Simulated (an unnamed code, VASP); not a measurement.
# Cross-check of Si18O35 (V_O) between VASP and the unnamed code, part 2 of 2

Aim: how closely do two programs agree when they are given the same cell, functional and k mesh? The cell is taken from a series of runs on this material, whose earlier steps may have relaxed, scaled, displaced or heated it; both programs get it as it stands.

VASP 6.6.1 and the unnamed code.

So far. Step 3 (VASP: single point, r2SCAN, pair 1): The run ends at a pressure of 0.26 GPa, with forces up to 5.7 eV/Å.

## (5) VASP: single point, r2SCAN, pair 2

Level of this step: r2SCAN; plane waves and PAW (Si, O) (VASP).

With cell and atoms fixed, the geometry can't cause a difference; cores, projectors, grids and the points listed under the comparison can.

INCAR reads:

```
SYSTEM = Si18O35
PREC = Accurate
ENCUT = 580
EDIFF = 1E-06
NELM = 120
ISMEAR = -1
SIGMA = 0.01
LREAL = Auto
ALGO = Normal
METAGGA = R2SCAN
LASPH = .TRUE.
NBANDS = 184
LORBIT = 11
LWAVE = .FALSE.
LCHARG = .FALSE.
ISIF = 2
ISYM = 0
GGA_COMPAT = .FALSE.
EFERMI = MIDGAP
LMIXTAU = .TRUE.
KPAR = 4
```

POSCAR reads:

```
Si18O35
1.0
    7.3816531007      4.2617994048      0.0000000000
   -7.3816531007      4.2617994048      0.0000000000
    0.0000000000      0.0000000000     10.8330695259
Si O
18 35
Direct
    0.0119402401      0.4961733293      0.0085505168
    0.3605367120      0.1639956474      0.9999264231
    0.6972983247      0.8345053031      0.9964198223
    0.1421117257      0.3134571401      0.3179627723
    0.4803866281      0.9647528527      0.3305217083
    0.8116439916      0.6461637570      0.3352209714
    0.1438445840      0.8345910111      0.1678820980
    0.4853912041      0.4977951639      0.1611725142
    0.8046976279      0.1667884499      0.1593734260
    0.0187863900      0.5152980956      0.4920757645
    0.3027913377      0.1111149785      0.4731699249
    0.6896464711      0.8539496986      0.5034046851
    0.1679480809      0.3161103767      0.8433491897
    0.5042969986      0.9811327083      0.8257837912
    0.8452911101      0.6552863651      0.8419245729
    0.1628792587      0.8401152189      0.6626647670
    0.5149883942      0.6410558211      0.7514625043
    0.8481555698      0.1920482217      0.6637332617
    0.2167578875      0.1899894467      0.3860590711
    0.5507912472      0.8446869136      0.3977508545
    0.8781830503      0.5149959629      0.3928753969
    0.1418397080      0.6930858561      0.0679467633
    0.4918859017      0.3572958717      0.0640164279
    0.7870798281      0.0383904370      0.0423013132
    0.2828101688      0.4288986459      0.2110979723
    0.6071397304      0.0840739331      0.2200306018
    0.9470509706      0.7724820683      0.2267243192
    0.2209443030      0.0294452590      0.1026784232
    0.5540826257      0.6900522662      0.0903353049
    0.8680653702      0.3675648264      0.1111852677
    0.2732685868      0.8497959216      0.2842295889
    0.6115865592      0.5237538439      0.2788409809
    0.9470684379      0.1728166469      0.2610250119
    0.1384003441      0.4422140691      0.4244283191
    0.4773443236      0.1055797280      0.4358602034
    0.8076152848      0.7711130220      0.4473806211
    0.2544592209      0.1938392328      0.8860902661
    0.5675729922      0.8185816058      0.8632104389
    0.9022497869      0.5148606062      0.8922260102
    0.1503667813      0.7196794017      0.5446038507
    0.8231061059      0.0584257357      0.5497913523
    0.3079068883      0.4889996883      0.7586029796
    0.6564131198      0.1204336470      0.7348305220
    0.9745129804      0.7741977542      0.7303733779
    0.2241185283      0.0432832124      0.6055406633
    0.5679901232      0.7400491041      0.6217131312
    0.9125392781      0.3908694218      0.6097326506
    0.3161735095      0.8549534732      0.7565438070
    0.6375974750      0.5564184247      0.7924603549
    0.9908501080      0.1924075582      0.7615565408
    0.1265295461      0.4038087412      0.9620879225
    0.4782641600      0.0747328698      0.9455603657
    0.8495523787      0.7908894053      0.9494689784
```

KPOINTS reads:

```
Points of the shifted mesh
8
Reciprocal
 0.2500000000  0.2500000000  0.2500000000 1
 0.2500000000  0.2500000000  0.7500000000 1
 0.2500000000  0.7500000000  0.2500000000 1
 0.2500000000  0.7500000000  0.7500000000 1
 0.7500000000  0.2500000000  0.2500000000 1
 0.7500000000  0.2500000000  0.7500000000 1
 0.7500000000  0.7500000000  0.2500000000 1
 0.7500000000  0.7500000000  0.7500000000 1
```

The projector-augmented-wave data sets are Si and O (PBE family, release 64).

Started as:

```console
$ mpirun -np 8 vasp_std
```

Numbers of over 12 decimals in the logs are rounded to 6 here.

Output:

```text
[banner, memory and clock lines left out]
running    8 mpi-ranks, on    1 nodes
[...]
[... a notice as in an earlier step ...]

 [... a notice as in an earlier step ...]

 LDA part: xc-table for (None), standard interpolation
 POSCAR, INCAR and KPOINTS ok, starting setup
[...]
entering main loop
       N       E                     dE             d eps       ncg     rms          rms(c)
DAV:   1     0.176143643176E+04    0.17614E+04   -0.15957E+05  2960   0.158E+03
DAV:   2    -0.494790689608E+03   -0.22562E+04   -0.22004E+04  3520   0.351E+02
DAV:   3    -0.654861072084E+03   -0.16007E+03   -0.15905E+03  3528   0.968E+01
DAV:   4    -0.657506795254E+03   -0.26457E+01   -0.26324E+01  3584   0.128E+01
[...]
DAV:  24    -0.517177735274E+03   -0.28630E-05   -0.86714E-06  3096   0.991E-03    0.232E-03
DAV:  25    -0.517177737170E+03   -0.18962E-05   -0.11905E-06  2096   0.449E-03    0.134E-03
DAV:  26    -0.517177737700E+03   -0.52978E-06   -0.42986E-07  2128   0.199E-03
   1 F= -.51717774E+03 E0= -.51717774E+03  d E =-.397964E-08
```

OUTCAR, selected parts (step 5):

```text
  Total       10.5342749     10.5822869     12.1247250      2.8067958     -5.0129426      1.7957718
  in kB       24.7620770     24.8749349     28.5006206      6.5977101    -11.7835228      4.2211771
  external PRESSURE =      26.0458775 kB  Pullay stress =       0.0000000 kB

 POSITION                                       TOTAL-FORCE (eV/Angst)
 -----------------------------------------------------------------------------------
     -3.57444      2.16548      0.09263        -0.022617      0.116918     -0.064009
      1.45080      2.23545     10.83227         0.095964     -0.096177     -0.153271
     -1.01281      6.52824     10.79429        -0.248680     -0.159353     -0.302012
     -1.26481      1.94154      3.44451         1.555710     -0.046760      1.190361
     -3.57542      6.15889      3.58056        -1.177005      0.087536      1.311745
      1.22152      6.21288      3.63147        -0.083261     -0.001362      0.580201
     -5.09885      4.16990      1.81868         0.091735      0.378835      0.899274
     -0.09156      4.19014      1.74599        -0.082247     -0.103628      0.504089
      4.70882      4.14028      1.72650         0.095595     -0.295123      0.438303
     -3.66508      2.27616      5.33069         0.002322      0.472016      0.079618
      1.41489      1.76399      5.12588        -0.747452      1.260994      0.813062
     -1.21283      6.57850      5.45342         0.060005     -0.232338     -0.073331
     -1.09368      2.06296      9.13606         0.262993      0.203747     -0.652265
     -3.51984      6.33060      8.94577        -0.008206     -0.167190     -0.349545
[...]
-----------------------------------------------------------------------------------
    total drift:                                0.027560     -0.000613      0.019754

  FREE ENERGIE OF THE ION-ELECTRON SYSTEM (eV)
  ---------------------------------------------------
  free  energy   TOTEN  =      -517.1777377001 eV

  energy  without entropy=     -517.1777376962  energy(sigma->0) =     -517.17773770

[... 2 parts as in an earlier step ...]

[... 1 further part left out ...]
[key lines of the parts left out:]
E-fermi :   7.4297
```

The run ends at a pressure of 2.60 GPa, with forces up to 3.3 eV/Å.

## (6) the unnamed code: single point, r2SCAN, pair 2

The same cell, functional, mesh and smearing now go to the unnamed code.

The cell is taken from a series of runs on this material, whose earlier steps may have relaxed, scaled, displaced or heated it; both programs get it as it stands.

input.yaml reads:

```yaml
crystal:
  checkpoint: "../qp2.relax.run"
  host: checkpoint
basis:
  ecutwfc: 500
  xc_grid: 2
hamiltonian:
  xc: r2scan
  pseudopotentials: { kind: paw, paw: { folder: soft_1 } }
kpoints:
  mp_grid: { grid: [2, 2, 2], shift: [0.5, 0.5, 0.5] }
scf:
  occupations: { method: fermi_dirac, width: 0.01 }
  max_iter: 60
output:
  forces: true
  eigenvalues: true
  charged_corrections: { defect_position: [0.480871, 0.374954, 0.558959] }
checkpoint:
  read: "../qp2.relax.run"
  write: "../qp2.point_neutral.run"
  compress: false
  write_wavefunctions: false
  write_every: 100000
```

Started as:

```console
$ dft run input.yaml --threads 4 --pin off --max-ram 7536MiB --backend cpu --events-out ev --progress --plain --runs-dir out
```

Output:

```text
[...]
Crystal: 53 atoms, lattice volume = 681.598 Å³
Basis set: ecut = 500 eV, 17319 PW (Γ), exchange–correlation on 128×128×160 points (8 copies of the dense FFT grid, shifted against one another)
Bands: 194, of which v1, the nominal top of the filled ones, is band 141 counted from 1 (140 counted from 0)
Symmetry: 1 space group operations
[...]
k-points: 4 of 8 (time reversal used)
[...]
atom  51  O     -0.12431681    -0.05900054     0.17272264
  atom  52  O     -0.30095047     0.14128338     0.32446681
  atom  53  O      0.18621007     0.16727267     0.18253122
  max |Σ_I F_I| component: 1.46e-3 eV/Å
--- Band table (eV) ---
  k-point 0: bands = [... 137 lower, 1.7569, 1.8123, 1.9488, 8.6340, 9.0533, 9.4480, 9.9604, 10.1677, ... 18 higher]
  k-point 1: bands = [... 137 lower, 1.7752, 1.8257, 1.9508, 8.6023, 9.1308, 9.4115, 9.9152, 10.2757, ... 18 higher]
  k-point 2: bands = [... 137 lower, 1.7385, 1.8233, 1.9359, 8.2563, 9.0131, 9.4325, 10.0442, 10.3328, ... 18 higher]
  k-point 3: bands = [... 137 lower, 1.7598, 1.8240, 1.9402, 8.2591, 8.9918, 9.4836, 9.9893, 10.2728, ... 18 higher]
```

Run time: 49 s. Hardware: 4 threads of Arm Neoverse V2, shared host; peak memory 3.2 GiB.

## (7) Differences

Both answers:

```csv
quantity,unnamed code,VASP,difference
gap on the k mesh (eV),0.358,0.355,+0.003
```

Forces on 7 of the 53 atoms, those with the largest forces and the largest differences (eV/Å; atoms numbered as in POSCAR):

```csv
atom,"unnamed code x, y, z","VASP x, y, z"
Si4,"1.523, -0.042, 1.168","1.556, -0.047, 1.190"
Si5,"-1.194, 0.102, 1.324","-1.177, 0.088, 1.312"
Si11,"-0.702, 1.264, 0.833","-0.747, 1.261, 0.813"
Si16,"-0.865, 1.175, -1.152","-0.871, 1.179, -1.132"
O19,"-2.418, -0.282, -2.143","-2.451, -0.268, -2.156"
O35,"2.441, 0.666, -1.092","2.478, 0.704, -1.089"
O45,"0.404, -1.493, 2.290","0.387, -1.491, 2.335"
```

The forces differ by 15 meV/Å r.m.s., which is 2.6 % of the r.m.s. force of 0.561 eV/Å (both taken over all components). A gap on the mesh is an upper bound, since the band edges may lie between its points.

## (8) Results

```yaml
r_m_s_force_difference_single_point_r2scan_pair_1: 1.4 % of the r.m.s. force
r_m_s_force_difference_single_point_r2scan_pair_2: 2.6 % of the r.m.s. force
```

**Reading.** The r.m.s. force difference is 2.6 % of the r.m.s. force (single point, r2SCAN, pair 2), within the 3 % picked in this series as the mark of a large difference. Such differences can come from data sets, numerical settings and the points named under the comparisons, not from the functional's error against experiment.

[Lines on the potential files, build, host, timing and source positions are cut from VASP's logs without a mark.]

[Logs are printed without paths, hosts, clocks, repeated set-up lines and the standing remarks that a program may print on its own settings, such as how far it seeks lower states.]

[Hosts, paths, dates, database ids (printed as entryN), source tags and the programs' standing remarks are cut or masked in the printed files.]

[VASP runs that did not converge can be left out without a line of their own.]
